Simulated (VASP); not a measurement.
# ZnNi3N (Pm-3m) in VASP: single point with r2SCAN

Aim: the single point of ZnNi3N with r2SCAN.

Everything below comes from runs of VASP 6.6.1. Logs are shortened: lines on timing, memory, paths and dates and some standing lists are left out, and cuts for length are marked.

### Step 1. The cell of the first run

The structure is cubic, space group Pm-3m (No. 221). Conventional cell: a = 3.727 Å, b = 3.727 Å, c = 3.727 Å, α = 90.00°, β = 90.00°, γ = 90.00°. Zn (site symmetry m-3m) has 12 Ni at 2.64 Å and 8 N at 3.23 Å within 3.5 Å. Within 2.5 Å of Ni (site symmetry 4/mmm) lie 2 N at 1.86 Å. Within 2.5 Å of N (site symmetry m-3m) lie 6 Ni at 1.86 Å.

### Step 2. Single point, r2SCAN, collinear spin, ferromagnetic start

POSCAR

```
ZnNi3N
1.0
    3.7270134300      0.0000000000      0.0000000000
    0.0000000000      3.7270134300      0.0000000000
    0.0000000000      0.0000000000      3.7270134300
Zn Ni N
1 3 1
Direct
    0.0000000000      0.0000000000      0.0000000000
    0.0000000000      0.5000000000      0.5000000000
    0.5000000000      0.5000000000      0.0000000000
    0.5000000000      0.0000000000      0.5000000000
    0.5000000000      0.5000000000      0.5000000000
```

INCAR.step1

```
PREC = Accurate
ENCUT = 520
ISMEAR = 0
SIGMA = 0.1
LREAL = F
LASPH = T
NELM = 150
ISPIN = 2
MAGMOM = 0 2 2 2 0
LMAXMIX = 4
NBANDS = 36
GGA = PE
ALGO = Normal
EDIFF = 1E-4
LWAVE = T
LCHARG = F
```

INCAR.step2

```
PREC = Accurate
ENCUT = 520
EDIFF = 1E-6
ISMEAR = 0
SIGMA = 0.1
LREAL = F
LASPH = T
NELM = 150
ALGO = Normal
ISIF = 2
LWAVE = F
LCHARG = F
ISPIN = 2
MAGMOM = 0 2 2 2 0
LORBIT = 11
LMAXMIX = 4
METAGGA = R2SCAN
LMIXTAU = T
NBANDS = 36
ISTART = 1
```

KPOINTS

```
regular mesh
0
Gamma
  6 6 6
```

Potentials or basis: VASP PAW PBE potentials, release 64 (Zn, Ni, N).

Command:

```sh
> cat potpaw_PBE.64/Zn/POTCAR potpaw_PBE.64/Ni/POTCAR potpaw_PBE.64/N/POTCAR > POTCAR
> cp INCAR.step1 INCAR
> mpirun -np 1 vasp_std > vasp.out
> cp INCAR.step2 INCAR
> mpirun -np 1 vasp_std > vasp.out
```

OUTCAR:

```text
PREC = Accurate
   ENCUT = 520
   EDIFF = 1E-6
   ISMEAR = 0
   LREAL = F
   LASPH = T
   NELM = 150
   ISIF = 2
   ISPIN = 2
   LORBIT = 11
   METAGGA = R2SCAN
   ISTART = 1

 ion  position               nearest neighbor table
   1  0.000  0.000  0.000-   2 2.64   3 2.64   4 2.64   2 2.64   4 2.64   2 2.64   3 2.64   2 2.64
                             3 2.64   4 2.64   4 2.64   3 2.64
   2  0.000  0.500  0.500-   5 1.86   5 1.86   4 2.64   1 2.64   1 2.64   3 2.64   1 2.64   4 2.64
                             1 2.64   3 2.64   4 2.64   3 2.64   3 2.64   4 2.64
   3  0.500  0.500  0.000-   5 1.86   5 1.86   4 2.64   1 2.64   2 2.64   4 2.64   2 2.64   1 2.64
                             4 2.64   4 2.64   1 2.64   2 2.64   2 2.64   1 2.64
   4  0.500  0.000  0.500-   5 1.86   5 1.86   3 2.64   1 2.64   1 2.64   3 2.64   2 2.64   3 2.64
                             2 2.64   3 2.64   1 2.64   2 2.64   1 2.64   2 2.64
   5  0.500  0.500  0.500-   2 1.86   3 1.86   4 1.86   3 1.86   4 1.86   2 1.86

  LATTYP: Found a simple cubic cell.
 ALAT       =     3.7270134300

  Lattice vectors:

 A1 = (   3.7270134300,   0.0000000000,   0.0000000000)
 A2 = (   0.0000000000,   3.7270134300,   0.0000000000)
 A3 = (   0.0000000000,   0.0000000000,   3.7270134300)

Analysis of symmetry for initial positions (statically):
=====================================================================
 Subroutine PRICEL returns:
 Original cell was already a primitive cell.

 Routine SETGRP: Setting up the symmetry group for a
 simple cubic supercell.

 Subroutine GETGRP returns: Found 48 space group operations
 (whereof 48 operations were pure point group operations)
 out of a pool of 48 trial point group operations.

The static configuration has the point symmetry O_h .

Analysis of symmetry for dynamics (positions and initial velocities):
=====================================================================
 Subroutine PRICEL returns:
 Original cell was already a primitive cell.

 Routine SETGRP: Setting up the symmetry group for a
 simple cubic supercell.

 Subroutine GETGRP returns: Found 48 space group operations
 (whereof 48 operations were pure point group operations)
 out of a pool of 48 trial point group operations.

The dynamic configuration has the point symmetry O_h .

Analysis of structural, dynamic, and magnetic symmetry:
=====================================================================
 Subroutine PRICEL returns:
 Original cell was already a primitive cell.

 Routine SETGRP: Setting up the symmetry group for a
 simple cubic supercell.

 Subroutine GETGRP returns: Found 48 space group operations
 (whereof 48 operations were pure point group operations)
 out of a pool of 48 trial point group operations.

The overall configuration has the point symmetry O_h .

 Subroutine INISYM returns: Found 48 space group operations
 (whereof 48 operations are pure point group operations),
 and found     1 'primitive' translations

----------------------------------------------------------------------------------------

                                     Primitive cell

  volume of cell :      51.7706

  direct lattice vectors                    reciprocal lattice vectors
     3.727013430  0.000000000  0.000000000     0.268311349  0.000000000  0.000000000
     0.000000000  3.727013430  0.000000000     0.000000000  0.268311349  0.000000000
     0.000000000  0.000000000  3.727013430     0.000000000  0.000000000  0.268311349

  length of vectors
     3.727013430  3.727013430  3.727013430     0.268311349  0.268311349  0.268311349

  position of ions in fractional coordinates (direct lattice)
     0.000000000  0.000000000  0.000000000
     0.000000000  0.500000000  0.500000000
     0.500000000  0.500000000  0.000000000
     0.500000000  0.000000000  0.500000000
     0.500000000  0.500000000  0.500000000

  ion indices of the primitive-cell ions
   primitive index   ion index
                 1           1
                 2           2
                 3           3
                 4           4
                 5           5

----------------------------------------------------------------------------------------

 KPOINTS: regular mesh

Automatic generation of k-mesh.
 Grid dimensions read from file:
 generate k-points for:    6    6    6

 Generating k-lattice:

  Cartesian coordinates                     Fractional coordinates (reciprocal lattice)
     0.044718558  0.000000000  0.000000000     0.166666667  0.000000000  0.000000000
     0.000000000  0.044718558  0.000000000     0.000000000  0.166666667  0.000000000
     0.000000000  0.000000000  0.044718558     0.000000000  0.000000000  0.166666667

  Length of vectors
     0.044718558  0.044718558  0.044718558

  Shift w.r.t. Gamma in fractional coordinates (k-lattice)
     0.000000000  0.000000000  0.000000000

 Subroutine IBZKPT returns following result:
 ===========================================

 Found     20 irreducible k-points:

 Following reciprocal coordinates:
            Coordinates               Weight
  0.000000  0.000000  0.000000      1.000000
  0.166667  0.000000  0.000000      6.000000
  0.333333  0.000000  0.000000      6.000000
  0.500000  0.000000  0.000000      3.000000
  0.166667  0.166667  0.000000     12.000000
  0.333333  0.166667  0.000000     24.000000
[... 12 lines left out ...]
  0.500000  0.500000  0.333333      6.000000
  0.500000  0.500000  0.500000      1.000000
   k-points           NKPTS =     20   k-points in BZ     NKDIM =     20   number of bands    NBANDS=     36
   number of dos      NEDOS =    301   number of ions     NIONS =      5
   total plane-waves  NPLWV =  21952
   dimension x,y,z NGX =    28 NGY =   28 NGZ =   28
   dimension x,y,z NGXF=    56 NGYF=   56 NGZF=   56
   ions per type =               1   3   1
   NGX,Y,Z   is equivalent  to a cutoff of  12.49, 12.49, 12.49 a.u.
   NGXF,Y,Z  is equivalent  to a cutoff of  24.98, 24.98, 24.98 a.u.
 SYSTEM =  unknown system
   PREC   = accura    normal or accurate (medium, high low for compatibility)
   ISTART =      1    job   : 0-new  1-cont  2-samecut
   ICHARG =      0    charge: 1-file 2-atom 10-const
   ISPIN  =      2    spin polarized calculation?
   LNONCOLLINEAR =      F non collinear calculations
   LSORBIT =      F    spin-orbit coupling
   LASPH  =      T    aspherical Exc in radial PAW
   ENCUT  =  520.0 eV  38.22 Ry    6.18 a.u.   6.93  6.93  6.93*2*pi/ulx,y,z
   NELM   =    150;   NELMIN=  2; NELMDL=  0     # of ELM steps
   EDIFF  = 0.1E-05   stopping-criterion for ELM
   LREAL  =      F    real-space projection
   EDIFFG = 0.1E-04   stopping-criterion for IOM
   NSW    =      0    number of steps for IOM
   IBRION =     -1    ionic relax: 0-MD 1-quasi-New 2-CG
   NFREE  =      0    steps in history (QN), initial steepest desc. (CG)
   ISIF   =      2    stress and relaxation
   ISYM   =      2    0-nonsym 1-usesym 2-fastsym
   POTIM  = 0.5000    time-step for ionic-motion
   TEBEG  =    0.0;   TEEND  =   0.0 temperature during run
   PSTRESS=    0.0 pullay stress
   NELECT =      47.0000    total number of electrons
   NUPDOWN=      -1.0000    fix difference up-down
   EMIN   =  10.00;   EMAX   =-10.00  energy-range for DOS
   EFERMI =   0.00;   METHOD = LEGACY
   ISMEAR =     0;   SIGMA  =   0.10  broadening in eV -4-tet -1-fermi 0-gaus
   EFERMI_NEDOS =   21; number of points for ismear=-14 and -15
   IALGO  =     38    algorithm
   IMIX   =      4    mixing-type and parameters
     AMIX     =   0.40;   BMIX     =  1.00
     AMIX_MAG =   1.60;   BMIX_MAG =  1.00
  volume/ion in A,a.u.               =      10.35        69.87
  Fermi-wavevector in a.u.,A,eV,Ry     =   1.585185  2.995564 34.188856  2.512810
  Thomas-Fermi vector in A             =   2.684688
   LORBIT       =     11    0 simple, 1 ext, 2 COOP (PROOUT), +10 PAW based schemes
   METAGGA = R2SCAN    functional components
   LHFCALC =     F    Hartree Fock is set to
   AEXX    =    0.0000 exact exchange contribution
   IVDW    =     0    specifies the selected vdW correction
   LEPSILON=     F    determine dielectric tensor
   LRPA    =     F    only Hartree local field effects (RPA)
 spin polarized calculation
 Gauss-broadening in eV      SIGMA  =   0.10
  energy-cutoff  :      520.00
  volume of cell :       51.77
 maximum number of plane-waves:      1412
 NGX is ok and might be reduce to    28
   NGX = 13   NGY = 13   NGZ = 13

 number of electron      46.9999959 magnetization      -0.0000045

 number of electron      46.9999959 magnetization       0.0000021

 Free energy of the ion-electron system (eV)
  ---------------------------------------------------
  ext. energy  EPLUGINS =         0.00000000
  ---------------------------------------------------
  free energy    TOTEN  =       -54.82972781 eV

  energy without entropy =      -54.81729757  energy(sigma->0) =      -54.82351269

 E-fermi :   7.8997     XC(G=0): -13.9913

 val. band max:        7.8938489358   @ k =   0.5000   0.3333   0.0000
 cond. band min:       7.9235622769   @ k =   0.3333   0.1667   0.1667
 fundamental gap:      0.0297133412
 Fermi energy:         7.8996746155

 spin component 1

 k-point     1 :       0.0000    0.0000    0.0000
  band No.  band energies     occupation
      1     -10.6706      1.00000
      2      -0.2912      1.00000
      3       0.2210      1.00000
      4       0.2210      1.00000
      5       0.4251      1.00000
      6       0.4251      1.00000
[... 27 lines left out ...]
     34      20.8828      0.00000
     35      24.1148      0.00000

 k-point     2 :       0.1667    0.0000    0.0000
  band No.  band energies     occupation
      1     -10.5513      1.00000
      2      -0.2584      1.00000
      3       0.2489      1.00000
      4       0.2947      1.00000
      5       0.4035      1.00000
      6       0.4035      1.00000
[... 27 lines left out ...]
     34      20.4028      0.00000
     35      24.3116      0.00000
[... 644 lines left out ...]
     34      25.9229      0.00000
     35      25.9229      0.00000

 k-point    20 :       0.5000    0.5000    0.5000
  band No.  band energies     occupation
      1      -9.1085      1.00000
      2      -0.8701      1.00000
      3      -0.8701      1.00000
      4      -0.8701      1.00000
      5       0.6284      1.00000
      6       0.6284      1.00000
[... 27 lines left out ...]
     34      26.5574      0.00000
     35      26.5574      0.00000
 Fermi energy:         7.8996746155

 spin component 2

 k-point     1 :       0.0000    0.0000    0.0000
  band No.  band energies     occupation
      1     -10.6706      1.00000
      2      -0.2912      1.00000
      3       0.2210      1.00000
      4       0.2210      1.00000
      5       0.4251      1.00000
      6       0.4251      1.00000
[... 27 lines left out ...]
     34      20.8828      0.00000
     35      24.1148      0.00000

 k-point     2 :       0.1667    0.0000    0.0000
  band No.  band energies     occupation
      1     -10.5513      1.00000
      2      -0.2584      1.00000
      3       0.2489      1.00000
      4       0.2947      1.00000
      5       0.4035      1.00000
      6       0.4035      1.00000
[... 27 lines left out ...]
     34      20.4028      0.00000
     35      24.3115      0.00000
[... 644 lines left out ...]
     34      25.9229      0.00000
     35      25.9229      0.00000

 k-point    20 :       0.5000    0.5000    0.5000
  band No.  band energies     occupation
      1      -9.1085      1.00000
      2      -0.8701      1.00000
      3      -0.8701      1.00000
      4      -0.8701      1.00000
      5       0.6284      1.00000
      6       0.6284      1.00000
[... 27 lines left out ...]
     34      26.5574      0.00000
     35      26.5574      0.00000
 [bands above 35 left out]

------------------------ aborting loop because EDIFF is reached ----------------------------------------

  FORCE on cell =-STRESS in cart. coord.  units (eV):
  Direction    XX          YY          ZZ          XY          YZ          ZX
  --------------------------------------------------------------------------------------
  -------------------------------------------------------------------------------------
  Total        0.1784951      0.1784951      0.1784951      0.0000000      0.0000000      0.0000000
  in kB        5.5240044      5.5240044      5.5240044      0.0000000      0.0000000      0.0000000
  external PRESSURE =       5.5240044 kB  Pullay stress =       0.0000000 kB

 VOLUME and BASIS-vectors are now :
 -----------------------------------------------------------------------------
  energy-cutoff  :      520.00
  volume of cell :       51.77
      direct lattice vectors                 reciprocal lattice vectors
     3.727013430  0.000000000  0.000000000     0.268311349  0.000000000  0.000000000
     0.000000000  3.727013430  0.000000000     0.000000000  0.268311349  0.000000000
     0.000000000  0.000000000  3.727013430     0.000000000  0.000000000  0.268311349

 POSITION                                       TOTAL-FORCE (eV/Angst)
 -----------------------------------------------------------------------------------
      0.00000      0.00000      0.00000         0.000000      0.000000      0.000000
      0.00000      1.86351      1.86351         0.000000      0.000000      0.000000
      1.86351      1.86351      0.00000         0.000000      0.000000      0.000000
      1.86351      0.00000      1.86351         0.000000      0.000000      0.000000
      1.86351      1.86351      1.86351         0.000000      0.000000      0.000000
 -----------------------------------------------------------------------------------
    total drift:                                0.000000      0.000000      0.000000

  FREE ENERGIE OF THE ION-ELECTRON SYSTEM (eV)
  ---------------------------------------------------
  free  energy   TOTEN  =       -54.8297278117 eV

  energy  without entropy=      -54.8172975749  energy(sigma->0) =      -54.82351269

 total charge

# of ion       s       p       d       tot
------------------------------------------
    1        0.564   0.486   9.763  10.814
    2        0.444   0.589   8.507   9.540
    3        0.444   0.589   8.507   9.540
    4        0.444   0.589   8.507   9.540
    5        1.248   2.540   0.000   3.788
--------------------------------------------------
tot          3.144   4.793  35.285  43.223

 magnetization (x)

# of ion       s       p       d       tot
------------------------------------------
    1       -0.000  -0.000  -0.000  -0.000
    2        0.000   0.000   0.000   0.000
    3        0.000   0.000   0.000   0.000
    4        0.000   0.000   0.000   0.000
    5        0.000   0.000   0.000   0.000
--------------------------------------------------
tot          0.000   0.000   0.000   0.000
```

It took 3 min on 1 thread of Intel Xeon Platinum 8375C at 2.90GHz (Ice Lake), shared host; peak memory 0.22 GiB.

Results:

- Free energy: -54.8297 eV
- Pressure: 0.6 GPa
- Net moment: 0.00 μB per cell
- Valence electrons inside the program's atomic spheres: Zn 10.81; Ni 9.54; N 3.79

Levels at points of the mesh, in eV from the Fermi level:
Spin up:
```
           k point  band 22  band 23  band 24  band 25  band 26  band 27
(0.00, 0.00, 0.00)    -0.79    -0.79    -0.45     1.74     3.96     3.96
(0.50, 0.00, 0.00)    -0.79    -0.61    -0.61     2.05     2.54     5.50
(0.50, 0.50, 0.00)    -0.38    -0.17    -0.17     0.13     4.41     4.41
(0.50, 0.50, 0.50)    -0.70    -0.70    -0.70     1.20     1.20     1.20
```
Spin down:
```tsv
k point	band 22	band 23	band 24	band 25	band 26	band 27
(0.00, 0.00, 0.00)	-0.79	-0.79	-0.45	1.74	3.96	3.96
(0.50, 0.00, 0.00)	-0.79	-0.61	-0.61	2.05	2.54	5.50
(0.50, 0.50, 0.00)	-0.38	-0.17	-0.17	0.13	4.41	4.41
(0.50, 0.50, 0.50)	-0.70	-0.70	-0.70	1.20	1.20	1.20
```

Caveat: the starting moments collapsed, and a magnetic state may lie lower; the PAW data sets were made with another functional, which shifts forces and pressure a little.
